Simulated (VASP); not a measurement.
# GdIn3 (Pm-3m) in VASP: single point with LDA

Aim: the single point of GdIn3 with LDA.

Program: VASP 6.6.1. These are calculated values, not measurements. Logs are shortened: lines on timing, memory, paths and dates and some standing lists are left out, and cuts for length are marked.

## 1. The cell of the first run

It takes space group Pm-3m (No. 221, cubic). Conventional cell: a = 4.639 Å, b = 4.639 Å, c = 4.639 Å, α = 90.00°, β = 90.00°, γ = 90.00°. Gd (site symmetry m-3m) has 12 In at 3.28 Å within 4.3 Å. In (site symmetry 4/mmm) has 4 Gd at 3.28 Å and 8 In at 3.28 Å within 4.3 Å.

## 2. Single point, LDA, collinear spin, ferromagnetic start

INCAR reads:

```
SYSTEM = GdIn3
PREC = Accurate
ENCUT = 520
EDIFF = 1E-7
ISMEAR = -1
SIGMA = 0.05
LREAL = .FALSE.
LASPH = .TRUE.
NELM = 150
ALGO = Normal
ISIF = 2
LWAVE = .FALSE.
LCHARG = .TRUE.
ISPIN = 2
MAGMOM = -7 0 0 0
LORBIT = 11
LMAXMIX = 6
GGA = CA
LELF = .TRUE.
LVHAR = .TRUE.
NBANDS = 40
```

KPOINTS reads:

```
regular mesh
0
G
  6 6 6
  0 0 0
```

POSCAR reads:

```
GdIn3
1.0
    4.6393402700      0.0000000000      0.0000000000
    0.0000000000      4.6393402700      0.0000000000
    0.0000000000      0.0000000000      4.6393402700
Gd In
1 3
Direct
    0.0000000000      0.0000000000      0.0000000000
    0.5000000000      0.0000000000      0.5000000000
    0.0000000000      0.5000000000      0.5000000000
    0.5000000000      0.5000000000      0.0000000000
```

Potentials or basis: VASP PAW PBE potentials, release 64 (Gd, In_d).

Started as:

```sh
$ cat potpaw_PBE.64/Gd/POTCAR potpaw_PBE.64/In_d/POTCAR > POTCAR
$ mpirun -np 1 vasp_std > vasp.out
```

OUTCAR:

```text
SYSTEM = GdIn3
   PREC = Accurate
   ENCUT = 520
   EDIFF = 1E-7
   ISMEAR = -1
   LREAL = .FALSE.
   LASPH = .TRUE.
   NELM = 150
   ISIF = 2
   ISPIN = 2
   LORBIT = 11
   GGA = CA

 ion  position               nearest neighbor table
   1  0.000  0.000  0.000-   2 3.28   3 3.28   4 3.28   2 3.28   3 3.28   3 3.28   4 3.28   3 3.28
                             2 3.28   4 3.28   2 3.28   4 3.28
   2  0.500  0.000  0.500-   1 3.28   3 3.28   4 3.28   1 3.28   4 3.28   3 3.28   4 3.28   4 3.28
                             1 3.28   3 3.28   1 3.28   3 3.28
   3  0.000  0.500  0.500-   1 3.28   2 3.28   4 3.28   1 3.28   4 3.28   1 3.28   2 3.28   1 3.28
                             2 3.28   4 3.28   4 3.28   2 3.28
   4  0.500  0.500  0.000-   1 3.28   2 3.28   3 3.28   2 3.28   3 3.28   1 3.28   2 3.28   2 3.28
                             1 3.28   3 3.28   3 3.28   1 3.28

  LATTYP: Found a simple cubic cell.
 ALAT       =     4.6393402700

  Lattice vectors:

 A1 = (   4.6393402700,   0.0000000000,   0.0000000000)
 A2 = (   0.0000000000,   4.6393402700,   0.0000000000)
 A3 = (   0.0000000000,   0.0000000000,   4.6393402700)

Analysis of symmetry for initial positions (statically):
=====================================================================
 Subroutine PRICEL returns:
 Original cell was already a primitive cell.

 Routine SETGRP: Setting up the symmetry group for a
 simple cubic supercell.

 Subroutine GETGRP returns: Found 48 space group operations
 (whereof 48 operations were pure point group operations)
 out of a pool of 48 trial point group operations.

The static configuration has the point symmetry O_h .

Analysis of symmetry for dynamics (positions and initial velocities):
=====================================================================
 Subroutine PRICEL returns:
 Original cell was already a primitive cell.

 Routine SETGRP: Setting up the symmetry group for a
 simple cubic supercell.

 Subroutine GETGRP returns: Found 48 space group operations
 (whereof 48 operations were pure point group operations)
 out of a pool of 48 trial point group operations.

The dynamic configuration has the point symmetry O_h .

Analysis of structural, dynamic, and magnetic symmetry:
=====================================================================
 Subroutine PRICEL returns:
 Original cell was already a primitive cell.

 Routine SETGRP: Setting up the symmetry group for a
 simple cubic supercell.

 Subroutine GETGRP returns: Found 48 space group operations
 (whereof 48 operations were pure point group operations)
 out of a pool of 48 trial point group operations.

The overall configuration has the point symmetry O_h .

 Subroutine INISYM returns: Found 48 space group operations
 (whereof 48 operations are pure point group operations),
 and found     1 'primitive' translations

----------------------------------------------------------------------------------------

                                     Primitive cell

  volume of cell :      99.8547

  direct lattice vectors                    reciprocal lattice vectors
     4.639340270  0.000000000  0.000000000     0.215547889  0.000000000  0.000000000
     0.000000000  4.639340270  0.000000000     0.000000000  0.215547889  0.000000000
     0.000000000  0.000000000  4.639340270     0.000000000  0.000000000  0.215547889

  length of vectors
     4.639340270  4.639340270  4.639340270     0.215547889  0.215547889  0.215547889

  position of ions in fractional coordinates (direct lattice)
     0.000000000  0.000000000  0.000000000
     0.500000000  0.000000000  0.500000000
     0.000000000  0.500000000  0.500000000
     0.500000000  0.500000000  0.000000000

  ion indices of the primitive-cell ions
   primitive index   ion index
                 1           1
                 2           2
                 3           3
                 4           4

----------------------------------------------------------------------------------------

 KPOINTS: regular mesh

Automatic generation of k-mesh.
 Grid dimensions read from file:
 generate k-points for:    6    6    6

 Generating k-lattice:

  Cartesian coordinates                     Fractional coordinates (reciprocal lattice)
     0.035924648  0.000000000  0.000000000     0.166666667  0.000000000  0.000000000
     0.000000000  0.035924648  0.000000000     0.000000000  0.166666667  0.000000000
     0.000000000  0.000000000  0.035924648     0.000000000  0.000000000  0.166666667

  Length of vectors
     0.035924648  0.035924648  0.035924648

  Shift w.r.t. Gamma in fractional coordinates (k-lattice)
     0.000000000  0.000000000  0.000000000

 Subroutine IBZKPT returns following result:
 ===========================================

 Found     20 irreducible k-points:

 Following reciprocal coordinates:
            Coordinates               Weight
  0.000000  0.000000  0.000000      1.000000
  0.166667  0.000000  0.000000      6.000000
  0.333333  0.000000  0.000000      6.000000
  0.500000  0.000000  0.000000      3.000000
  0.166667  0.166667  0.000000     12.000000
  0.333333  0.166667  0.000000     24.000000
[... 12 lines left out ...]
  0.500000  0.500000  0.333333      6.000000
  0.500000  0.500000  0.500000      1.000000
   k-points           NKPTS =     20   k-points in BZ     NKDIM =     20   number of bands    NBANDS=     40
   number of dos      NEDOS =    301   number of ions     NIONS =      4
   total plane-waves  NPLWV =  46656
   dimension x,y,z NGX =    36 NGY =   36 NGZ =   36
   dimension x,y,z NGXF=    72 NGYF=   72 NGZF=   72
   ions per type =               1   3
   NGX,Y,Z   is equivalent  to a cutoff of  12.90, 12.90, 12.90 a.u.
   NGXF,Y,Z  is equivalent  to a cutoff of  25.80, 25.80, 25.80 a.u.
 SYSTEM =  GdIn3
   PREC   = accura    normal or accurate (medium, high low for compatibility)
   ISTART =      0    job   : 0-new  1-cont  2-samecut
   ICHARG =      2    charge: 1-file 2-atom 10-const
   ISPIN  =      2    spin polarized calculation?
   LNONCOLLINEAR =      F non collinear calculations
   LSORBIT =      F    spin-orbit coupling
   LASPH  =      T    aspherical Exc in radial PAW
   ENCUT  =  520.0 eV  38.22 Ry    6.18 a.u.   8.63  8.63  8.63*2*pi/ulx,y,z
   NELM   =    150;   NELMIN=  2; NELMDL= -5     # of ELM steps
   EDIFF  = 0.1E-06   stopping-criterion for ELM
   LREAL  =      F    real-space projection
   EDIFFG = 0.1E-05   stopping-criterion for IOM
   NSW    =      0    number of steps for IOM
   IBRION =     -1    ionic relax: 0-MD 1-quasi-New 2-CG
   NFREE  =      0    steps in history (QN), initial steepest desc. (CG)
   ISIF   =      2    stress and relaxation
   ISYM   =      2    0-nonsym 1-usesym 2-fastsym
   POTIM  = 0.5000    time-step for ionic-motion
   TEBEG  =    0.0;   TEEND  =   0.0 temperature during run
   PSTRESS=    0.0 pullay stress
   NELECT =      57.0000    total number of electrons
   NUPDOWN=      -1.0000    fix difference up-down
   EMIN   =  10.00;   EMAX   =-10.00  energy-range for DOS
   EFERMI =   0.00;   METHOD = LEGACY
   ISMEAR =    -1;   SIGMA  =   0.05  broadening in eV -4-tet -1-fermi 0-gaus
   EFERMI_NEDOS =   21; number of points for ismear=-14 and -15
   IALGO  =     38    algorithm
   IMIX   =      4    mixing-type and parameters
     AMIX     =   0.40;   BMIX     =  1.00
     AMIX_MAG =   1.60;   BMIX_MAG =  1.00
  volume/ion in A,a.u.               =      24.96       168.46
  Fermi-wavevector in a.u.,A,eV,Ry     =   1.358033  2.566310 25.092582  1.844253
  Thomas-Fermi vector in A             =   2.484901
   LORBIT       =     11    0 simple, 1 ext, 2 COOP (PROOUT), +10 PAW based schemes
   GGA     = CA    functional components
   LHFCALC =     F    Hartree Fock is set to
   AEXX    =    0.0000 exact exchange contribution
   IVDW    =     0    specifies the selected vdW correction
   LEPSILON=     F    determine dielectric tensor
   LRPA    =     F    only Hartree local field effects (RPA)
 spin polarized calculation
  energy-cutoff  :      520.00
  volume of cell :       99.85
 maximum number of plane-waves:      2730
 NGX is ok and might be reduce to    36
   NGX = 17   NGY = 17   NGZ = 17

 number of electron      56.9999962 magnetization      -6.9760813

 Free energy of the ion-electron system (eV)
  ---------------------------------------------------
  ext. energy  EPLUGINS =         0.00000000
  ---------------------------------------------------
  free energy    TOTEN  =       -23.52167125 eV

  energy without entropy =      -23.50550687  energy(sigma->0) =      -23.51358906

 E-fermi :   6.7550     XC(G=0): -10.9790

 val. band max:        6.7360633352   @ k =   0.3333   0.3333   0.0000
 cond. band min:       6.8360486038   @ k =   0.5000   0.3333   0.0000
 fundamental gap:      0.0999852686
 Fermi energy:         6.7550064762

 spin component 1

 k-point     1 :       0.0000    0.0000    0.0000
  band No.  band energies     occupation
      1     -35.0507      1.00000
      2     -13.4321      1.00000
      3     -13.4321      1.00000
      4     -13.4321      1.00000
      5      -7.8171      1.00000
      6      -7.8136      1.00000
[... 32 lines left out ...]
     39      10.9985      0.00000
     40      10.9985      0.00000

 k-point     2 :       0.1667    0.0000    0.0000
  band No.  band energies     occupation
      1     -35.0504      1.00000
      2     -13.4508      1.00000
      3     -13.4341      1.00000
      4     -13.4341      1.00000
      5      -7.8059      1.00000
      6      -7.7882      1.00000
[... 763 lines left out ...]
     39      11.8936      0.00000
     40      13.9263      0.00000

 k-point    20 :       0.5000    0.5000    0.5000
  band No.  band energies     occupation
      1     -35.0479      1.00000
      2     -13.4731      1.00000
      3     -13.4731      1.00000
      4     -13.4731      1.00000
      5      -7.6966      1.00000
      6      -7.6966      1.00000
[... 32 lines left out ...]
     39      12.0056      0.00000
     40      15.4358      0.00000
 Fermi energy:         6.7550064762

 spin component 2

 k-point     1 :       0.0000    0.0000    0.0000
  band No.  band energies     occupation
      1     -37.8868      1.00000
      2     -15.4976      1.00000
      3     -15.4976      1.00000
      4     -15.4976      1.00000
      5      -7.8129      1.00000
      6      -7.8100      1.00000
[... 32 lines left out ...]
     39      10.7897      0.00000
     40      10.7897      0.00000

 k-point     2 :       0.1667    0.0000    0.0000
  band No.  band energies     occupation
      1     -37.8866      1.00000
      2     -15.5098      1.00000
      3     -15.4984      1.00000
      4     -15.4984      1.00000
      5      -7.8022      1.00000
      6      -7.7847      1.00000
[... 763 lines left out ...]
     39      11.0818      0.00000
     40      13.9247      0.00000

 k-point    20 :       0.5000    0.5000    0.5000
  band No.  band energies     occupation
      1     -37.8849      1.00000
      2     -15.5264      1.00000
      3     -15.5264      1.00000
      4     -15.5264      1.00000
      5      -7.6978      1.00000
      6      -7.6916      1.00000
[... 32 lines left out ...]
     39      11.1630      0.00000
     40      15.2983      0.00000

------------------------ aborting loop because EDIFF is reached ----------------------------------------

  FORCE on cell =-STRESS in cart. coord.  units (eV):
  Direction    XX          YY          ZZ          XY          YZ          ZX
  --------------------------------------------------------------------------------------
  -------------------------------------------------------------------------------------
  Total       -2.5688177     -2.5688177     -2.5688177      0.0000000     -0.0000000     -0.0000000
  in kB      -41.2168866    -41.2168866    -41.2168866      0.0000000     -0.0000000     -0.0000000
  external PRESSURE =     -41.2168866 kB  Pullay stress =       0.0000000 kB

 VOLUME and BASIS-vectors are now :
 -----------------------------------------------------------------------------
  energy-cutoff  :      520.00
  volume of cell :       99.85
      direct lattice vectors                 reciprocal lattice vectors
     4.639340270  0.000000000  0.000000000     0.215547889  0.000000000  0.000000000
     0.000000000  4.639340270  0.000000000     0.000000000  0.215547889  0.000000000
     0.000000000  0.000000000  4.639340270     0.000000000  0.000000000  0.215547889

 POSITION                                       TOTAL-FORCE (eV/Angst)
 -----------------------------------------------------------------------------------
      0.00000      0.00000      0.00000         0.000000      0.000000      0.000000
      2.31967      0.00000      2.31967         0.000000      0.000000      0.000000
      0.00000      2.31967      2.31967         0.000000      0.000000      0.000000
      2.31967      2.31967      0.00000         0.000000      0.000000      0.000000
 -----------------------------------------------------------------------------------
    total drift:                                0.000000      0.000000      0.000000

  FREE ENERGIE OF THE ION-ELECTRON SYSTEM (eV)
  ---------------------------------------------------
  free  energy   TOTEN  =       -23.5216712489 eV

  energy  without entropy=      -23.5055068735  energy(sigma->0) =      -23.51358906

 total charge

# of ion       s       p       d       f       tot
--------------------------------------------------
    1        2.019   5.555   0.583   7.052  15.209
    2        0.940   0.660   9.848   0.000  11.448
    3        0.940   0.660   9.848   0.000  11.448
    4        0.940   0.660   9.848   0.000  11.448
--------------------------------------------------
tot          4.839   7.534  30.128   7.052  49.553

 magnetization (x)

# of ion       s       p       d       f       tot
--------------------------------------------------
    1        0.002   0.060  -0.099  -6.728  -6.766
    2        0.011   0.002  -0.001   0.000   0.013
    3        0.011   0.002  -0.001   0.000   0.013
    4        0.011   0.002  -0.001   0.000   0.013
--------------------------------------------------
tot          0.036   0.067  -0.101  -6.728  -6.727
```

Wall time 9.7 min (1 thread of Oxide Virtual Turin-like, shared host); peak memory 0.25 GiB.

What came out:

* Free energy: -23.5217 eV
* Pressure: -4.1 GPa
* Band gap on the k mesh: zero (filled and empty bands overlap)
* Net moment: -6.98 μB per cell
* Site moments: Gd -6.77; In +0.01 μB
* Valence electrons inside the program's atomic spheres: Gd 15.21; In 11.45

Caveat: the PAW data sets were made with another functional, which shifts forces and pressure a little; spin-orbit coupling is left out, which moves the levels of the heavy elements; without U or exact exchange the f levels are misplaced, which can shift volumes.
